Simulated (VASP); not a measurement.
# Si (I4/mmm) in VASP: settings compared, part 2 of 7

VASP 6.6.1.

**9. Equation of state, PBE, 21.90 Å³/atom**

Input file INCAR:

```
SYSTEM = Si
PREC = Accurate
ENCUT = 400
EDIFF = 1E-6
ISMEAR = 0
SIGMA = 0.05
LREAL = .False.
LASPH = .True.
NELM = 100
ALGO = Normal
ISIF = 2
LWAVE = .False.
LCHARG = .False.
GGA = PE
ADDGRID = .False.
```

Input file KPOINTS:

```
regular mesh
0
Gamma
  2 2 2
  0 0 0
```

Input file POSCAR:

```
Si
1.0
   -3.3583716224      3.3583716224      1.9414204193
    3.3583716224     -3.3583716224      1.9414204193
    3.3583716224      3.3583716224     -1.9414204193
Si
4
Direct
    0.8211989400      0.1788010600      0.0000000000
    0.1788010600      0.8211989400      0.0000000000
    0.8211989400      0.8211989400      0.6423978800
    0.1788010600      0.1788010600      0.3576021200
```

Potentials or basis: VASP PAW PBE potentials, release 64 (Si).

Started as:

```
$ cat potpaw_PBE.64/Si/POTCAR > POTCAR
$ mpirun -np 1 vasp_std > vasp.out
```

Wall time 5.4 s (1 thread of AMD EPYC 9R14 (Zen 4), shared host); peak memory 0.15 GiB.

These settings aren't checked as converged: the numbers below hold their error.

Results:

```
Free energy            : -20.1991 eV
Pressure               : -0.2 GPa
Largest force          : 0.046 eV/Å
Band gap on the k mesh : 0.40 eV, direct
```

Caveat: the k mesh is coarse (spacing up to 0.93 Å⁻¹), so the values aren't converged.

**10. Equation of state, PBE, 20.62 Å³/atom**

Edit INCAR of step 9 so:

```diff
@@ -2,3 +2,3 @@
 PREC = Accurate
-ENCUT = 400
+ENCUT = 450
 EDIFF = 1E-6
```

KPOINTS is that of step 9.

Input file POSCAR:

```
Si
1.0
   -3.2918516469      3.2918516469      1.9029662953
    3.2918516469     -3.2918516469      1.9029662953
    3.2918516469      3.2918516469     -1.9029662953
Si
4
Direct
    0.8211989400      0.1788010600      0.0000000000
    0.1788010600      0.8211989400      0.0000000000
    0.8211989400      0.8211989400      0.6423978800
    0.1788010600      0.1788010600      0.3576021200
```

Started as:

```
$ cat potpaw_PBE.64/Si/POTCAR > POTCAR
$ mpirun -np 1 vasp_std > vasp.out
```

Wall time 6 s (1 thread of AMD EPYC 9R14 (Zen 4), shared host); peak memory 0.15 GiB.

The run converged, but some of its settings lie outside the range that counts as converged, so its numbers aren't taken as properties of the crystal.

What came out:

```
Free energy            : -20.1223 eV
Pressure               : 5.4 GPa
Largest force          : 0.156 eV/Å
Band gap on the k mesh : 0.33 eV, direct
```

Caveat: the k mesh is coarse (spacing up to 0.95 Å⁻¹), so the values aren't converged.

**11. Equation of state, PBE, 21.90 Å³/atom**

INCAR is that of step 10.

KPOINTS is that of step 10.

Input file POSCAR:

```
Si
1.0
   -3.3583716224      3.3583716224      1.9414204193
    3.3583716224     -3.3583716224      1.9414204193
    3.3583716224      3.3583716224     -1.9414204193
Si
4
Direct
    0.8211989400      0.1788010600      0.0000000000
    0.1788010600      0.8211989400      0.0000000000
    0.8211989400      0.8211989400      0.6423978800
    0.1788010600      0.1788010600      0.3576021200
```

Started as:

```
$ cat potpaw_PBE.64/Si/POTCAR > POTCAR
$ mpirun -np 1 vasp_std > vasp.out
```

Wall time 5.8 s (1 thread of AMD EPYC 9R14 (Zen 4), shared host); peak memory 0.15 GiB.

These settings aren't checked as converged: the numbers below hold their error.

Results:

- Free energy: -20.1995 eV
- Pressure: -0.2 GPa
- Largest force: 0.046 eV/Å
- Band gap on the k mesh: 0.40 eV, direct

Caveat: the k mesh is coarse (spacing up to 0.93 Å⁻¹), so the values aren't converged.

**12. Equation of state, PBE, 20.62 Å³/atom**

Edit INCAR of step 11 so:

```diff
@@ -2,3 +2,3 @@
 PREC = Accurate
-ENCUT = 450
+ENCUT = 550
 EDIFF = 1E-6
```

KPOINTS is that of step 11.

Input file POSCAR:

```
Si
1.0
   -3.2918516469      3.2918516469      1.9029662953
    3.2918516469     -3.2918516469      1.9029662953
    3.2918516469      3.2918516469     -1.9029662953
Si
4
Direct
    0.8211989400      0.1788010600      0.0000000000
    0.1788010600      0.8211989400      0.0000000000
    0.8211989400      0.8211989400      0.6423978800
    0.1788010600      0.1788010600      0.3576021200
```

Potentials or basis: VASP PAW PBE potentials, release 64 (Si).

Started as:

```
$ cat potpaw_PBE.64/Si/POTCAR > POTCAR
$ mpirun -np 1 vasp_std > vasp.out
```

Wall time 7.3 s (1 thread of AMD EPYC 9R14 (Zen 4), shared host); peak memory 0.18 GiB.

These settings aren't checked as converged: the numbers below hold their error.

What came out:

* Free energy: -20.1222 eV
* Pressure: 5.4 GPa
* Largest force: 0.156 eV/Å
* Band gap on the k mesh: 0.33 eV, direct

Caveat: the k mesh is coarse (spacing up to 0.95 Å⁻¹), so the values aren't converged.

**13. Equation of state, PBE, 21.90 Å³/atom**

INCAR is that of step 12.

KPOINTS is that of step 12.

Input file POSCAR:

```
Si
1.0
   -3.3583716224      3.3583716224      1.9414204193
    3.3583716224     -3.3583716224      1.9414204193
    3.3583716224      3.3583716224     -1.9414204193
Si
4
Direct
    0.8211989400      0.1788010600      0.0000000000
    0.1788010600      0.8211989400      0.0000000000
    0.8211989400      0.8211989400      0.6423978800
    0.1788010600      0.1788010600      0.3576021200
```

Started as:

```
$ cat potpaw_PBE.64/Si/POTCAR > POTCAR
$ mpirun -np 1 vasp_std > vasp.out
```

It took 6.9 s on 1 thread of AMD EPYC 9R14 (Zen 4), shared host; peak memory 0.18 GiB.

These settings aren't checked as converged: the numbers below hold their error.

Results:

- Free energy: -20.1995 eV
- Pressure: -0.2 GPa
- Largest force: 0.046 eV/Å
- Band gap on the k mesh: 0.40 eV, direct

Caveat: the k mesh is coarse (spacing up to 0.93 Å⁻¹), so the values aren't converged.

**14. Equation of state, PBE, 20.62 Å³/atom**

Edit INCAR of step 13 so:

```diff
@@ -2,3 +2,3 @@
 PREC = Accurate
-ENCUT = 550
+ENCUT = 250
 EDIFF = 1E-6
```

Input file KPOINTS:

```
regular mesh
0
Gamma
  3 3 3
  0 0 0
```

Input file POSCAR:

```
Si
1.0
   -3.2918516469      3.2918516469      1.9029662953
    3.2918516469     -3.2918516469      1.9029662953
    3.2918516469      3.2918516469     -1.9029662953
Si
4
Direct
    0.8211989400      0.1788010600      0.0000000000
    0.1788010600      0.8211989400      0.0000000000
    0.8211989400      0.8211989400      0.6423978800
    0.1788010600      0.1788010600      0.3576021200
```

Started as:

```
$ cat potpaw_PBE.64/Si/POTCAR > POTCAR
$ mpirun -np 1 vasp_std > vasp.out
```

It took 4.2 s on 1 thread of AMD EPYC 9R14 (Zen 4), shared host; peak memory 0.1 GiB.

The run converged, but some of its settings lie outside the range that counts as converged, so its numbers aren't taken as properties of the crystal.

Results:

```yaml
Free_energy: -20.9321 eV
Largest_force: 0.043 eV/Å
Band_gap_on_the_k_mesh: 1.28 eV, indirect (least direct gap 1.36 eV)
```

Caveat: the k mesh is coarse (spacing up to 0.64 Å⁻¹), so the values aren't converged; the cutoff is under 1.25 times the usual one of these potentials, so pressure, stress and relaxed cells hold a basis-set (Pulay) error; an odd mesh through Γ misses points on the zone boundary, where band edges often lie.

**15. Equation of state, PBE, 21.90 Å³/atom**

INCAR is that of step 14.

KPOINTS is that of step 14.

Input file POSCAR:

```
Si
1.0
   -3.3583716224      3.3583716224      1.9414204193
    3.3583716224     -3.3583716224      1.9414204193
    3.3583716224      3.3583716224     -1.9414204193
Si
4
Direct
    0.8211989400      0.1788010600      0.0000000000
    0.1788010600      0.8211989400      0.0000000000
    0.8211989400      0.8211989400      0.6423978800
    0.1788010600      0.1788010600      0.3576021200
```

Potentials or basis: VASP PAW PBE potentials, release 64 (Si).

Started as:

```
$ cat potpaw_PBE.64/Si/POTCAR > POTCAR
$ mpirun -np 1 vasp_std > vasp.out
```

Run time: 4.1 s. Hardware: 1 thread of AMD EPYC 9R14 (Zen 4), shared host; peak memory 0.11 GiB.

The run converged, but some of its settings lie outside the range that counts as converged, so its numbers aren't taken as properties of the crystal.

What came out:

```
Free energy            : -20.9993 eV
Largest force          : 0.047 eV/Å
Band gap on the k mesh : 1.28 eV, indirect (least direct gap 1.39 eV)
```

Caveat: the k mesh is coarse (spacing up to 0.62 Å⁻¹), so the values aren't converged; the cutoff is under 1.25 times the usual one of these potentials, so pressure, stress and relaxed cells hold a basis-set (Pulay) error; an odd mesh through Γ misses points on the zone boundary, where band edges often lie.

**16. Equation of state, PBE, 20.62 Å³/atom**

Edit INCAR of step 15 so:

```diff
@@ -2,3 +2,3 @@
 PREC = Accurate
-ENCUT = 250
+ENCUT = 700
 EDIFF = 1E-6
```

Input file KPOINTS:

```
regular mesh
0
Gamma
  2 2 2
  0 0 0
```

Input file POSCAR:

```
Si
1.0
   -3.2918516469      3.2918516469      1.9029662953
    3.2918516469     -3.2918516469      1.9029662953
    3.2918516469      3.2918516469     -1.9029662953
Si
4
Direct
    0.8211989400      0.1788010600      0.0000000000
    0.1788010600      0.8211989400      0.0000000000
    0.8211989400      0.8211989400      0.6423978800
    0.1788010600      0.1788010600      0.3576021200
```

Started as:

```
$ cat potpaw_PBE.64/Si/POTCAR > POTCAR
$ mpirun -np 1 vasp_std > vasp.out
```

It took 10 s on 1 thread of AMD EPYC 9R14 (Zen 4), shared host; peak memory 0.26 GiB.

The run converged, but some of its settings lie outside the range that counts as converged, so its numbers aren't taken as properties of the crystal.

Results:

* Free energy: -20.1226 eV
* Pressure: 5.4 GPa
* Largest force: 0.156 eV/Å
* Band gap on the k mesh: 0.33 eV, direct

Caveat: the k mesh is coarse (spacing up to 0.95 Å⁻¹), so the values aren't converged.

**17. Equation of state, PBE, 21.90 Å³/atom**

INCAR is that of step 16.

KPOINTS is that of step 16.

Input file POSCAR:

```
Si
1.0
   -3.3583716224      3.3583716224      1.9414204193
    3.3583716224     -3.3583716224      1.9414204193
    3.3583716224      3.3583716224     -1.9414204193
Si
4
Direct
    0.8211989400      0.1788010600      0.0000000000
    0.1788010600      0.8211989400      0.0000000000
    0.8211989400      0.8211989400      0.6423978800
    0.1788010600      0.1788010600      0.3576021200
```

Started as:

```
$ cat potpaw_PBE.64/Si/POTCAR > POTCAR
$ mpirun -np 1 vasp_std > vasp.out
```

Wall time 11 s (1 thread of AMD EPYC 9R14 (Zen 4), shared host); peak memory 0.26 GiB.

These settings aren't checked as converged: the numbers below hold their error.

What came out:

```yaml
Free_energy: -20.1999 eV
Pressure: -0.2 GPa
Largest_force: 0.046 eV/Å
Band_gap_on_the_k_mesh: 0.40 eV, direct
```

Caveat: the k mesh is coarse (spacing up to 0.93 Å⁻¹), so the values aren't converged.

**18. Equation of state, PBE, 20.62 Å³/atom**

Edit INCAR of step 17 so:

```diff
@@ -2,3 +2,3 @@
 PREC = Accurate
-ENCUT = 700
+ENCUT = 350
 EDIFF = 1E-6
```

Input file KPOINTS:

```
regular mesh
0
Gamma
  3 3 3
  0 0 0
```

Input file POSCAR:

```
Si
1.0
   -3.2918516469      3.2918516469      1.9029662953
    3.2918516469     -3.2918516469      1.9029662953
    3.2918516469      3.2918516469     -1.9029662953
Si
4
Direct
    0.8211989400      0.1788010600      0.0000000000
    0.1788010600      0.8211989400      0.0000000000
    0.8211989400      0.8211989400      0.6423978800
    0.1788010600      0.1788010600      0.3576021200
```

Potentials or basis: VASP PAW PBE potentials, release 64 (Si).

Started as:

```
$ cat potpaw_PBE.64/Si/POTCAR > POTCAR
$ mpirun -np 1 vasp_std > vasp.out
```

It took 4.8 s on 1 thread of AMD EPYC 9R14 (Zen 4), shared host; peak memory 0.13 GiB.

These settings aren't checked as converged: the numbers below hold their error.

What came out:

- Free energy: -20.9703 eV
- Pressure: 4.7 GPa
- Largest force: 0.042 eV/Å
- Band gap on the k mesh: 1.28 eV, indirect (least direct gap 1.35 eV)

Caveat: the k mesh is coarse (spacing up to 0.64 Å⁻¹), so the values aren't converged; an odd mesh through Γ misses points on the zone boundary, where band edges often lie.

**19. Equation of state, PBE, 21.90 Å³/atom**

INCAR is that of step 18.

KPOINTS is that of step 18.

Input file POSCAR:

```
Si
1.0
   -3.3583716224      3.3583716224      1.9414204193
    3.3583716224     -3.3583716224      1.9414204193
    3.3583716224      3.3583716224     -1.9414204193
Si
4
Direct
    0.8211989400      0.1788010600      0.0000000000
    0.1788010600      0.8211989400      0.0000000000
    0.8211989400      0.8211989400      0.6423978800
    0.1788010600      0.1788010600      0.3576021200
```

Started as:

```
$ cat potpaw_PBE.64/Si/POTCAR > POTCAR
$ mpirun -np 1 vasp_std > vasp.out
```

Run time: 4.9 s. Hardware: 1 thread of AMD EPYC 9R14 (Zen 4), shared host; peak memory 0.13 GiB.

The run converged, but some of its settings lie outside the range that counts as converged, so its numbers aren't taken as properties of the crystal.

What came out:

| Property | Result |
| --- | --- |
| Free energy | -21.0320 eV |
| Pressure | -0.7 GPa |
| Largest force | 0.047 eV/Å |
| Band gap on the k mesh | 1.28 eV, indirect (least direct gap 1.39 eV) |

Caveat: the k mesh is coarse (spacing up to 0.62 Å⁻¹), so the values aren't converged; an odd mesh through Γ misses points on the zone boundary, where band edges often lie.

**20. Equation of state, PBE, 20.62 Å³/atom**

Edit INCAR of step 19 so:

```diff
@@ -2,3 +2,3 @@
 PREC = Accurate
-ENCUT = 350
+ENCUT = 400
 EDIFF = 1E-6
```

KPOINTS is that of step 19.

Input file POSCAR:

```
Si
1.0
   -3.2918516469      3.2918516469      1.9029662953
    3.2918516469     -3.2918516469      1.9029662953
    3.2918516469      3.2918516469     -1.9029662953
Si
4
Direct
    0.8211989400      0.1788010600      0.0000000000
    0.1788010600      0.8211989400      0.0000000000
    0.8211989400      0.8211989400      0.6423978800
    0.1788010600      0.1788010600      0.3576021200
```

Started as:

```
$ cat potpaw_PBE.64/Si/POTCAR > POTCAR
$ mpirun -np 1 vasp_std > vasp.out
```

Wall time 6.1 s (1 thread of AMD EPYC 9R14 (Zen 4), shared host); peak memory 0.15 GiB.

The run converged, but some of its settings lie outside the range that counts as converged, so its numbers aren't taken as properties of the crystal.

What came out:

| Item | Value |
| --- | --- |
| Free energy | -20.9740 eV |
| Pressure | 4.7 GPa |
| Largest force | 0.041 eV/Å |
| Band gap on the k mesh | 1.28 eV, indirect (least direct gap 1.35 eV) |

Caveat: the k mesh is coarse (spacing up to 0.64 Å⁻¹), so the values aren't converged; an odd mesh through Γ misses points on the zone boundary, where band edges often lie.

**21. Equation of state, PBE, 21.90 Å³/atom**

INCAR is that of step 20.

KPOINTS is that of step 20.

Input file POSCAR:

```
Si
1.0
   -3.3583716224      3.3583716224      1.9414204193
    3.3583716224     -3.3583716224      1.9414204193
    3.3583716224      3.3583716224     -1.9414204193
Si
4
Direct
    0.8211989400      0.1788010600      0.0000000000
    0.1788010600      0.8211989400      0.0000000000
    0.8211989400      0.8211989400      0.6423978800
    0.1788010600      0.1788010600      0.3576021200
```

Potentials or basis: VASP PAW PBE potentials, release 64 (Si).

Started as:

```
$ cat potpaw_PBE.64/Si/POTCAR > POTCAR
$ mpirun -np 1 vasp_std > vasp.out
```

Run time: 6.8 s. Hardware: 1 thread of AMD EPYC 9R14 (Zen 4), shared host; peak memory 0.15 GiB.

The run converged, but some of its settings lie outside the range that counts as converged, so its numbers aren't taken as properties of the crystal.

What came out:

| Item | Value |
| --- | --- |
| Free energy | -21.0354 eV |
| Pressure | -0.6 GPa |
| Largest force | 0.047 eV/Å |
| Band gap on the k mesh | 1.28 eV, indirect (least direct gap 1.39 eV) |

Caveat: the k mesh is coarse (spacing up to 0.62 Å⁻¹), so the values aren't converged; an odd mesh through Γ misses points on the zone boundary, where band edges often lie.

**22. Equation of state, PBE, 20.62 Å³/atom**

Edit INCAR of step 21 so:

```diff
@@ -2,3 +2,3 @@
 PREC = Accurate
-ENCUT = 400
+ENCUT = 450
 EDIFF = 1E-6
```

KPOINTS is that of step 21.

Input file POSCAR:

```
Si
1.0
   -3.2918516469      3.2918516469      1.9029662953
    3.2918516469     -3.2918516469      1.9029662953
    3.2918516469      3.2918516469     -1.9029662953
Si
4
Direct
    0.8211989400      0.1788010600      0.0000000000
    0.1788010600      0.8211989400      0.0000000000
    0.8211989400      0.8211989400      0.6423978800
    0.1788010600      0.1788010600      0.3576021200
```

Started as:

```
$ cat potpaw_PBE.64/Si/POTCAR > POTCAR
$ mpirun -np 1 vasp_std > vasp.out
```

It took 6.3 s on 1 thread of AMD EPYC 9R14 (Zen 4), shared host; peak memory 0.15 GiB.

These settings aren't checked as converged: the numbers below hold their error.

What came out:

- Free energy: -20.9745 eV
- Pressure: 4.7 GPa
- Largest force: 0.041 eV/Å
- Band gap on the k mesh: 1.28 eV, indirect (least direct gap 1.35 eV)

Caveat: the k mesh is coarse (spacing up to 0.64 Å⁻¹), so the values aren't converged; an odd mesh through Γ misses points on the zone boundary, where band edges often lie.

**23. Equation of state, PBE, 21.90 Å³/atom**

INCAR is that of step 22.

KPOINTS is that of step 22.

Input file POSCAR:

```
Si
1.0
   -3.3583716224      3.3583716224      1.9414204193
    3.3583716224     -3.3583716224      1.9414204193
    3.3583716224      3.3583716224     -1.9414204193
Si
4
Direct
    0.8211989400      0.1788010600      0.0000000000
    0.1788010600      0.8211989400      0.0000000000
    0.8211989400      0.8211989400      0.6423978800
    0.1788010600      0.1788010600      0.3576021200
```

Started as:

```
$ cat potpaw_PBE.64/Si/POTCAR > POTCAR
$ mpirun -np 1 vasp_std > vasp.out
```

Wall time 7.5 s (1 thread of AMD EPYC 9R14 (Zen 4), shared host); peak memory 0.15 GiB.

These settings aren't checked as converged: the numbers below hold their error.

What came out:

```yaml
Free_energy: -21.0358 eV
Pressure: -0.6 GPa
Largest_force: 0.047 eV/Å
Band_gap_on_the_k_mesh: 1.28 eV, indirect (least direct gap 1.39 eV)
```

Caveat: the k mesh is coarse (spacing up to 0.62 Å⁻¹), so the values aren't converged; an odd mesh through Γ misses points on the zone boundary, where band edges often lie.

**24. Equation of state, PBE, 20.62 Å³/atom**

Edit INCAR of step 23 so:

```diff
@@ -2,3 +2,3 @@
 PREC = Accurate
-ENCUT = 450
+ENCUT = 550
 EDIFF = 1E-6
```

KPOINTS is that of step 23.

Input file POSCAR:

```
Si
1.0
   -3.2918516469      3.2918516469      1.9029662953
    3.2918516469     -3.2918516469      1.9029662953
    3.2918516469      3.2918516469     -1.9029662953
Si
4
Direct
    0.8211989400      0.1788010600      0.0000000000
    0.1788010600      0.8211989400      0.0000000000
    0.8211989400      0.8211989400      0.6423978800
    0.1788010600      0.1788010600      0.3576021200
```

Potentials or basis: VASP PAW PBE potentials, release 64 (Si).

Started as:

```
$ cat potpaw_PBE.64/Si/POTCAR > POTCAR
$ mpirun -np 1 vasp_std > vasp.out
```

Run time: 7.9 s. Hardware: 1 thread of AMD EPYC 9R14 (Zen 4), shared host; peak memory 0.18 GiB.

The run converged, but some of its settings lie outside the range that counts as converged, so its numbers aren't taken as properties of the crystal.

Results:

```yaml
Free_energy: -20.9745 eV
Pressure: 4.7 GPa
Largest_force: 0.042 eV/Å
Band_gap_on_the_k_mesh: 1.28 eV, indirect (least direct gap 1.35 eV)
```

Caveat: the k mesh is coarse (spacing up to 0.64 Å⁻¹), so the values aren't converged; an odd mesh through Γ misses points on the zone boundary, where band edges often lie.

**25. Equation of state, PBE, 21.90 Å³/atom**

INCAR is that of step 24.

KPOINTS is that of step 24.

Input file POSCAR:

```
Si
1.0
   -3.3583716224      3.3583716224      1.9414204193
    3.3583716224     -3.3583716224      1.9414204193
    3.3583716224      3.3583716224     -1.9414204193
Si
4
Direct
    0.8211989400      0.1788010600      0.0000000000
    0.1788010600      0.8211989400      0.0000000000
    0.8211989400      0.8211989400      0.6423978800
    0.1788010600      0.1788010600      0.3576021200
```

Started as:

```
$ cat potpaw_PBE.64/Si/POTCAR > POTCAR
$ mpirun -np 1 vasp_std > vasp.out
```

Wall time 8.3 s (1 thread of AMD EPYC 9R14 (Zen 4), shared host); peak memory 0.18 GiB.

The run converged, but some of its settings lie outside the range that counts as converged, so its numbers aren't taken as properties of the crystal.

Results:

```
Free energy            : -21.0358 eV
Pressure               : -0.6 GPa
Largest force          : 0.047 eV/Å
Band gap on the k mesh : 1.28 eV, indirect (least direct gap 1.39 eV)
```

Caveat: the k mesh is coarse (spacing up to 0.62 Å⁻¹), so the values aren't converged; an odd mesh through Γ misses points on the zone boundary, where band edges often lie.

**26. Equation of state, PBE, 20.62 Å³/atom**

Edit INCAR of step 25 so:

```diff
@@ -2,3 +2,3 @@
 PREC = Accurate
-ENCUT = 550
+ENCUT = 250
 EDIFF = 1E-6
```

Input file KPOINTS:

```
regular mesh
0
Gamma
  5 5 5
  0 0 0
```

Input file POSCAR:

```
Si
1.0
   -3.2918516469      3.2918516469      1.9029662953
    3.2918516469     -3.2918516469      1.9029662953
    3.2918516469      3.2918516469     -1.9029662953
Si
4
Direct
    0.8211989400      0.1788010600      0.0000000000
    0.1788010600      0.8211989400      0.0000000000
    0.8211989400      0.8211989400      0.6423978800
    0.1788010600      0.1788010600      0.3576021200
```

Started as:

```
$ cat potpaw_PBE.64/Si/POTCAR > POTCAR
$ mpirun -np 1 vasp_std > vasp.out
```

It took 6.6 s on 1 thread of AMD EPYC 9R14 (Zen 4), shared host; peak memory 0.11 GiB.

These settings aren't checked as converged: the numbers below hold their error.

What came out:

* Free energy: -21.1819 eV
* Largest force: 0.041 eV/Å
* Band gap on the k mesh: 0.67 eV, indirect (least direct gap 0.81 eV)

Caveat: the cutoff is under 1.25 times the usual one of these potentials, so pressure, stress and relaxed cells hold a basis-set (Pulay) error; an odd mesh through Γ misses points on the zone boundary, where band edges often lie.

(Continued in part 3 of 7.)
